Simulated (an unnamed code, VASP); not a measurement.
# TiGa3 in two plane-wave programs

One calculation is typed for both programs; each brings its own data sets and cutoff. How far apart do they land?

Method: plane waves, with VASP 6.6.1 beside it; relaxation of cell and atoms at r2SCAN, in the unnamed code.

### Step 1. The starting structure

Symmetry: I4/mmm, No. 139, tetragonal system. Conventional cell: a = 3.795 Å, b = 3.795 Å, c = 8.748 Å, α = 90.00°, β = 90.00°, γ = 90.00°. Ti has 12 Ga at 2.68 to 2.90 Å nearest. Nearest to Ga lie 4 Ti at 2.68 Å and 8 Ga at 2.90 Å. Nearest to Ga lie 8 Ga at 2.68 to 2.90 Å and 4 Ti at 2.90 Å. Farther neighbours are not listed.

### Step 2. The unnamed code: relaxation of cell and atoms, r2SCAN

The unnamed code runs on its default PAW (the set named soft_2) files.

The relaxed volume is the usual yardstick between codes: its relative difference is about their pressure difference at one cell divided by the bulk modulus.

input.yaml

```yaml
crystal:
  lattice:
    - [-1.8975, 1.8975, 4.374]
    - [1.8975, -1.8975, 4.374]
    - [1.8975, 1.8975, -4.374]
  atoms:
    - { symbol: Ti, position: [0.0, 0.0, 0.0] }
    - { symbol: Ga, position: [0.5, 0.5, 0.0] }
    - { symbol: Ga, position: [0.75, 0.25, 0.5] }
    - { symbol: Ga, position: [0.25, 0.75, 0.5] }
hamiltonian:
  xc: r2scan
  pseudopotentials: { kind: paw }
kpoints:
  mp_grid: { grid: [10, 10, 10] }
scf:
  occupations: { method: fermi_dirac, width: 0.05 }
relax:
  f_tol: 0.01
  max_steps: 60
  cell: { stress_tol: 0.05 }
output:
  forces: true
  stress: true
```

Command:

```console
$ dft run input.yaml --threads 4 --pin off --max-ram 9216MiB --backend cpu --events-out ev --progress --plain --runs-dir out
```

Numbers of over 12 decimals in the logs are rounded to 6 here.

What it wrote:

```text
Engine: dft, aarch64-unknown-linux-gnu
Pseudopotentials: kind: paw
Pseudopotential: Ti, paw, valence charge 12, recommended cutoff 500 eV (meta_gga), Ti.paw
Pseudopotential: Ga, paw, valence charge 13, recommended cutoff 500 eV (meta_gga), Ga.paw
Functional definition: r2SCAN
  parameter k0 = 0.174
  parameter k1 = 0.065
  parameter a1 = 4.9479
  exchange = r2scan_x(k0 = k0, k1 = k1, a1 = a1)
  correlation = r2scan_c
Crystal: 4 atoms, lattice volume = 62.994 Å³
Basis set: ecut = 500 eV, 1627 PW (Γ), exchange–correlation on 160×160×160 points (64 copies of the dense FFT grid, shifted against one another)
Bands: 31, of which v1, the nominal top of the filled ones, is band 26 counted from 1 (25 counted from 0)
Symmetry: 16 space group operations
Space group: I4/mmm (ITA 139), of the structure as read, at distance tolerance 4.0e-5 Å
k-points: 102 of 1000
Non-local potential: Ti, projectors of the file, l = 0: 3, l = 1: 2, l = 2: 3, l = 3: 1
Non-local potential: Ga, projectors of the file, l = 0: 2, l = 1: 2, l = 2: 3, l = 3: 1
PAW form: soft (Blöchl's): semilocal exchange-correlation on the pseudo side does not see the compensation charge
PAW frozen core: Ti, regenerated for the run's functional (the file was generated under x = pbe(κ = 0.804, μ = 0.219515), c = pbe(β = 0.066725))
PAW frozen core: Ga, regenerated for the run's functional (the file was generated under x = pbe(κ = 0.804, μ = 0.219515), c = pbe(β = 0.066725))
PAW one-centre angular grid: Ti, 590 points (default); XC on 160 Gauss nodes
PAW one-centre angular grid: Ga, 590 points (default); XC on 160 Gauss nodes
Initial density: superposition of atomic densities (neutral atoms: chi_scale 0, normalization atom), corrected by the library's trained network
Initial wavefunctions: pseudopotential atomic-orbital guess
Functional: x = r2scan, c = r2scan; τ floored in thin density (d = 2e-4 eV/Å³)
SCF iter   1: F=—  HF=-13876.765536 eV  |F-HF|=—  |Δ(HF+E_count)|=         —  Δρ=1.96e-2  dr2=3.25e-1  dr2_τ=1.66e-2  ethr=1.77e-3  ⟨swp⟩=5.6  Hψ=11775  notcnv=0
preconditioner: auto → Kerker (q_TF=auto, 2.634 Å⁻¹)  [metal: Δε(μ)=0.050 eV  Ē_g=14.705 eV  σ=0.050 eV  W_gap=0.24  n_scr=14 (ndim 8)  ℏωp=30.7 eV  f_vac=0.000  D(μ)=1.30/eV (n_scr^D=10)]
SCF iter   2: F=—  HF=-13876.775544 eV  |F-HF|=—  |Δ(HF+E_count)|=   1.00e-2  Δρ=5.86e-3  dr2=1.53e-2  dr2_τ=6.51e-3  ethr=6.38e-4  ⟨swp⟩=2.6  Hψ=7069  notcnv=0  defer=56
SCF iter   3: F=—  HF=-13876.775302 eV  |F-HF|=—  |Δ(HF+E_count)|=   2.42e-4  Δρ=3.39e-3  dr2=3.22e-3  dr2_τ=1.46e-4  ethr=3.01e-5  ⟨swp⟩=2.0  Hψ=6070  notcnv=0  defer=56
SCF iter   4: F=—  HF=-13876.776155 eV  |F-HF|=—  |Δ(HF+E_count)|=   8.52e-4  Δρ=4.70e-4  dr2=8.86e-5  dr2_τ=5.32e-6  ethr=6.31e-6  ⟨swp⟩=2.0  Hψ=6109  notcnv=0  defer=56
SCF iter   5: F=—  HF=-13876.776218 eV  |F-HF|=—  |Δ(HF+E_count)|=   6.34e-5  Δρ=2.18e-4  dr2=2.83e-5  dr2_τ=8.51e-7  ethr=1.74e-7  ⟨swp⟩=2.0  Hψ=5315  notcnv=0  defer=56
SCF iter   6: F=—  HF=-13876.776225 eV  |F-HF|=—  |Δ(HF+E_count)|=   6.54e-6  Δρ=1.12e-4  dr2=1.07e-5  dr2_τ=2.04e-7  ethr=5.54e-8  ⟨swp⟩=2.0  Hψ=5298  notcnv=0  defer=56
SCF iter   7: F=—  HF=-13876.776228 eV  |F-HF|=—  |Δ(HF+E_count)|=   3.88e-6  Δρ=3.29e-5  dr2=1.37e-6  dr2_τ=3.23e-8  ethr=2.09e-8  ⟨swp⟩=2.0  Hψ=3784  notcnv=0  defer=56
SCF iter   8: F=—  HF=-13876.776229 eV  |F-HF|=—  |Δ(HF+E_count)|=   1.32e-7  Δρ=1.73e-5  dr2=3.74e-7  dr2_τ=4.57e-9  ethr=2.68e-9  ⟨swp⟩=2.1  Hψ=5039  notcnv=0  defer=56
SCF iter   9: F=-13876.776229 eV  HF=-13876.776229 eV  |F-HF|=6.42e-8  |Δ(HF+E_count)|=  5.73e-10  Δρ=8.01e-6  dr2=5.38e-8  dr2_τ=8.72e-10  ethr=1.96e-10  ⟨swp⟩=2.9  Hψ=12507  notcnv=0
SCF 1 converged in 9 iterations: F = -13876.776229 eV  dr2 = 5.38e-8
  greatest PAW one-centre occupation: 1.001 electrons in one spin orbital (limit 2), on the Ti atom at site 0 (counted from 0), in its partial waves of l = 1
relax step   1: F+E_penalty+E_count = -13876.77622852 eV  Δ(F+E_penalty+E_count) = +0.000e0 eV  max|allowed force component| = 1.561e-17 eV/Å  Δτ_max = 0.0000 Å  P = -2.189 GPa  Ω = 62.994 Å³  (9 SCF iters, dr2 threshold 1.00e-7 eV, accepted)
[...]
relax step   2: F+E_penalty+E_count = -13876.78595688 eV  Δ(F+E_penalty+E_count) = -9.728e-3 eV  max|allowed force component| = 1.908e-17 eV/Å  Δτ_max = 0.0000 Å  P = +0.749 GPa  Ω = 61.362 Å³  energy of the carried Pulay correction = +8.922e-4 eV  (8 SCF iters, dr2 threshold 4.00e-7 eV, accepted)
[...]
relax step   3: F+E_penalty+E_count = -13876.78673372 eV  Δ(F+E_penalty+E_count) = -7.768e-4 eV  max|allowed force component| = 4.337e-17 eV/Å  Δτ_max = 0.0000 Å  P = -0.033 GPa  Ω = 61.791 Å³  energy of the carried Pulay correction = +6.578e-4 eV  (5 SCF iters, dr2 threshold 4.00e-7 eV, accepted)
[...]
relax step   4: F+E_penalty+E_count = -13876.78675075 eV  Δ(F+E_penalty+E_count) = -1.703e-5 eV  max|allowed force component| = 2.255e-17 eV/Å  Δτ_max = 0.0000 Å  P = -0.002 GPa  Ω = 61.772 Å³  energy of the carried Pulay correction = +6.682e-4 eV  (4 SCF iters, dr2 threshold 1.75e-8 eV, accepted)
[...]
relax step   5: F+E_penalty+E_count = -13876.78611939 eV  Δ(F+E_penalty+E_count) = +6.314e-4 eV  max|allowed force component| = 2.862e-17 eV/Å  Δτ_max = 0.0000 Å  P = -0.012 GPa  Ω = 61.772 Å³  stress off target by 1.40e-2 GPa  SCF on the basis re-selected at this cell (its energy is not comparable with the rows above)  (7 SCF iters)
basis re-selected at this cell: Δ(F+E_penalty+E_count) = +6.314e-4 eV, ΔP = -0.010 GPa vs the last step (what re-selecting the basis moved, of the pressure what is left beyond the Pulay correction that the steps carried, after the strain that the cell walked since its last selection, with what the two solves' SCF thresholds leave and, on support functions, any second-order correction that the steps lacked; it is no m [...]
SCF converged after 7 iterations
Free energy (F): -13876.786119 eV
Harris-Foulkes:  -13876.786119 eV  (|F-HF|=9.09e-12)
Internal energy: -13876.775347 eV  (E = F + TS)
E sigma→0 (E₀):  -13876.780733 eV
Entropy (-TS):   -0.010773 eV (-2.693 meV/atom)
Fermi energy:    12.995884 eV
--- Per-component energies (eV) ---
  E_band       = -172.328131
  E_kinetic    = 621.729250
  E_local      = -5674.579474  (includes V_loc(G=0)·N_el)
  E_nonlocal   = 1283.926392
  E_hartree    = 2669.620295
  E_xc         = -283.366745
  E_vxc        = -316.865140  (∫ρ·V_xc dr)
  E_paw        = -7062.701677  (= ΣΔE_a)
  E_vpaw       = -1445.008532  (= ΣTr[D̂ρ^β])
  E_aug_tail   = -0.000025  (compensation charges beyond the density's cutoff)
  E_vtau       = 19.228572  (kinetic-family band-sum trace: ∫τ·v_τ [+ j·A + Jᵃ·Aᵃ] dr)
  E_ewald      = -5429.190696
  E_core_change = -2.212667  (= ΣΔE_core)
  E_smearing   = -0.010773  (= −TS)
  E_closure    = -0.000000  (closes the sum)
  Σ components = -13876.786119   (vs F -13876.786119, Δ=0.00e0)
--- Forces (eV/Å), atoms counted from 1 ---
  atom   1  Ti    -0.00000000    -0.00000000     0.00000000
  atom   2  Ga     0.00000000     0.00000000     0.00000000
  atom   3  Ga    -0.00000000     0.00000000     0.00000000
  atom   4  Ga     0.00000000     0.00000000     0.00000000
  max |Σ_I F_I| component: 3.82e-17 eV/Å
--- Stress (GPa, compression-positive) ---
       -0.014001       0.000000       0.000000
        0.000000      -0.014001      -0.000000
        0.000000       0.000000      -0.006654
  P = ⅓ Tr σ = -0.0116 GPa (-0.116 kbar)
--- Relaxed structure (4 steps of the walk, 4 accepted, 1 SCFs on fresh bases) ---
  F+E_penalty+E_count = -13876.78611939 eV   max|allowed force component| = 2.862e-17 eV/Å   (the final SCF, on the basis selected at the relaxed cell)
  cell:  # Å, volume = 61.7716 Å³
    - [-1.880670, 1.880670, 4.366202]
    - [1.880670, -1.880670, 4.366202]
    - [1.880670, 1.880670, -4.366202]
  atoms:
    - { symbol: Ti, position: [0, 0, 0] }
    - { symbol: Ga, position: [0.5, 0.5, 0] }
    - { symbol: Ga, position: [0.75, 0.25, 0.5] }
    - { symbol: Ga, position: [0.25, 0.75, 0.5] }
```

It took 71 s on 4 threads of Arm Neoverse N1, shared host; peak memory 0.81 GiB.

### Step 3. VASP: relaxation of cell and atoms, r2SCAN

The same cell, functional, mesh and smearing now go to VASP, with its own data sets and cutoff.

Lines of VASP's logs that name or quote its potential files are left out.

INCAR

```
SYSTEM = TiGa3
PREC = Accurate
ENCUT = 520
EDIFF = 1E-06
NELM = 100
ISMEAR = -1
SIGMA = 0.05
LREAL = .FALSE.
ALGO = Normal
METAGGA = R2SCAN
LASPH = .TRUE.
NBANDS = 31
LORBIT = 11
LWAVE = .FALSE.
LCHARG = .FALSE.
KPAR = 2
IBRION = 2
NSW = 60
ISIF = 3
EDIFFG = -0.01
```

POSCAR

```
TiGa3
1.0
   -1.8975000000      1.8975000000      4.3740000000
    1.8975000000     -1.8975000000      4.3740000000
    1.8975000000      1.8975000000     -4.3740000000
Ti Ga
1 3
Direct
    0.0000000000      0.0000000000      0.0000000000
    0.5000000000      0.5000000000      0.0000000000
    0.7500000000      0.2500000000      0.5000000000
    0.2500000000      0.7500000000      0.5000000000
```

KPOINTS

```
Automatic mesh
0
Gamma
10 10 10
0 0 0
```

The projector-augmented-wave data sets are Ti_sv and Ga_d (PBE family, release 64).

Command:

```console
$ mpirun -np 2 vasp_std
```

What it wrote:

```text
[banner, memory and clock lines left out]
running    2 mpi-ranks, on    1 nodes
 distrk:  each k-point on    1 cores,    2 groups
 distr:  one band on    1 cores,    1 groups

 POSCAR found type information on POSCAR TiGa
 POSCAR found :  2 types and       4 ions
|                                                                             |
|               ----> ADVICE to this user running VASP <----                  |
|                                                                             |
|     You enforced a specific xc type in the INCAR file but a different       |
|     [... a line on the potential file left out ...]
|     I HOPE YOU KNOW WHAT YOU ARE DOING!                                     |
|                                                                             |

 LDA part: xc-table for (None), standard interpolation
 POSCAR, INCAR and KPOINTS ok, starting setup
 FFT: planning ... GRIDC
 FFT: planning ... GRID_SOFT
 FFT: planning ... GRID
 WAVECAR not read
 entering main loop
       N       E                     dE             d eps       ncg     rms          rms(c)
DAV:   1     0.383604427353E+03    0.38360E+03   -0.25610E+04  6464   0.311E+03
DAV:   2    -0.397163930302E+01   -0.38758E+03   -0.38024E+03  6473   0.612E+02
DAV:   3    -0.541720964503E+02   -0.50200E+02   -0.49524E+02  8230   0.176E+02
DAV:   4    -0.569523360158E+02   -0.27802E+01   -0.27389E+01  9238   0.384E+01
DAV:   5    -0.570307613240E+02   -0.78425E-01   -0.78398E-01  8312   0.573E+00    0.113E+01
DAV:   6    -0.492422125789E+02    0.77885E+01   -0.21297E+01  7941   0.326E+01    0.502E+00
DAV:   7    -0.489181839171E+02    0.32403E+00   -0.52794E+00  7597   0.136E+01    0.232E+00
DAV:   8    -0.488776586548E+02    0.40525E-01   -0.52935E-01  7834   0.616E+00    0.712E-01
DAV:   9    -0.488832264383E+02   -0.55678E-02   -0.46008E-02  8502   0.397E+00    0.404E-01
DAV:  10    -0.488816140833E+02    0.16124E-02   -0.12359E-02  8283   0.116E+00    0.154E-01
DAV:  11    -0.488816366536E+02   -0.22570E-04   -0.21942E-03  7757   0.488E-01    0.291E-02
DAV:  12    -0.488816485681E+02   -0.11914E-04   -0.15130E-04  8248   0.435E-01    0.220E-02
DAV:  13    -0.488816176359E+02    0.30932E-04   -0.68580E-05 10085   0.903E-02    0.447E-03
DAV:  14    -0.488816103492E+02    0.72867E-05   -0.88705E-06  6934   0.638E-02    0.125E-03
DAV:  15    -0.488816110450E+02   -0.69574E-06   -0.11600E-06  4629   0.113E-02
   1 F= -.48881611E+02 E0= -.48875854E+02  d E =-.488816E+02
[...]
2 F= -.48887956E+02 E0= -.48882615E+02  d E =-.634482E-02
[...]
3 F= -.48889876E+02 E0= -.48884404E+02  d E =-.826458E-02
[...]
4 F= -.48889860E+02 E0= -.48884374E+02  d E =-.824877E-02
[...]
5 F= -.48889872E+02 E0= -.48884391E+02  d E =-.826071E-02
 curvature:  -0.24 expect dE=-0.695E-04 dE for cont linesearch -0.547E-06
 ZBRENT: accuracy reached
 trial: gam= 0.00258 g(F)=  0.892E-45 g(S)=  0.293E-03 ort = 0.233E-03 (trialstep = 0.932E+00)
 search vector abs. value=  0.295E-03
 bond charge predicted
       N       E                     dE             d eps       ncg     rms          rms(c)
DAV:   1    -0.488912638512E+02   -0.13916E-02   -0.30510E-02  7159   0.170E+00    0.239E-01
DAV:   2    -0.488904251851E+02    0.83867E-03   -0.28782E-03  6879   0.755E-01    0.132E-01
DAV:   3    -0.488901121220E+02    0.31306E-03   -0.77307E-04  8116   0.389E-01    0.620E-02
DAV:   4    -0.488900308041E+02    0.81318E-04   -0.34467E-04  8748   0.220E-01    0.159E-02
DAV:   5    -0.488900347555E+02   -0.39514E-05   -0.51289E-05  7047   0.657E-02    0.642E-03
DAV:   6    -0.488900361082E+02   -0.13528E-05   -0.23780E-06  6008   0.156E-02    0.163E-03
DAV:   7    -0.488900361905E+02   -0.82221E-07   -0.59714E-07  3611   0.839E-03
   6 F= -.48890036E+02 E0= -.48884609E+02  d E =-.164438E-03
 trial-energy change:   -0.000164  1 .order   -0.000170   -0.000274   -0.000066
 step:   1.3228(harm=  1.2306)  dis= 0.00000  next Energy=   -48.890050 (dE=-0.178E-03)
 reached required accuracy - stopping structural energy minimisation
```

[end of part 1 of 2]

[Lines on the potential files, build, host, timing and source positions are cut from VASP's logs without a mark.]

[Logs are printed without paths, hosts, clocks, repeated set-up lines and the standing remarks that a program may print on its own settings, such as how far it seeks lower states.]

[Hosts, paths, dates, database ids (printed as entryN), source tags and the programs' standing remarks are cut or masked in the printed files.]
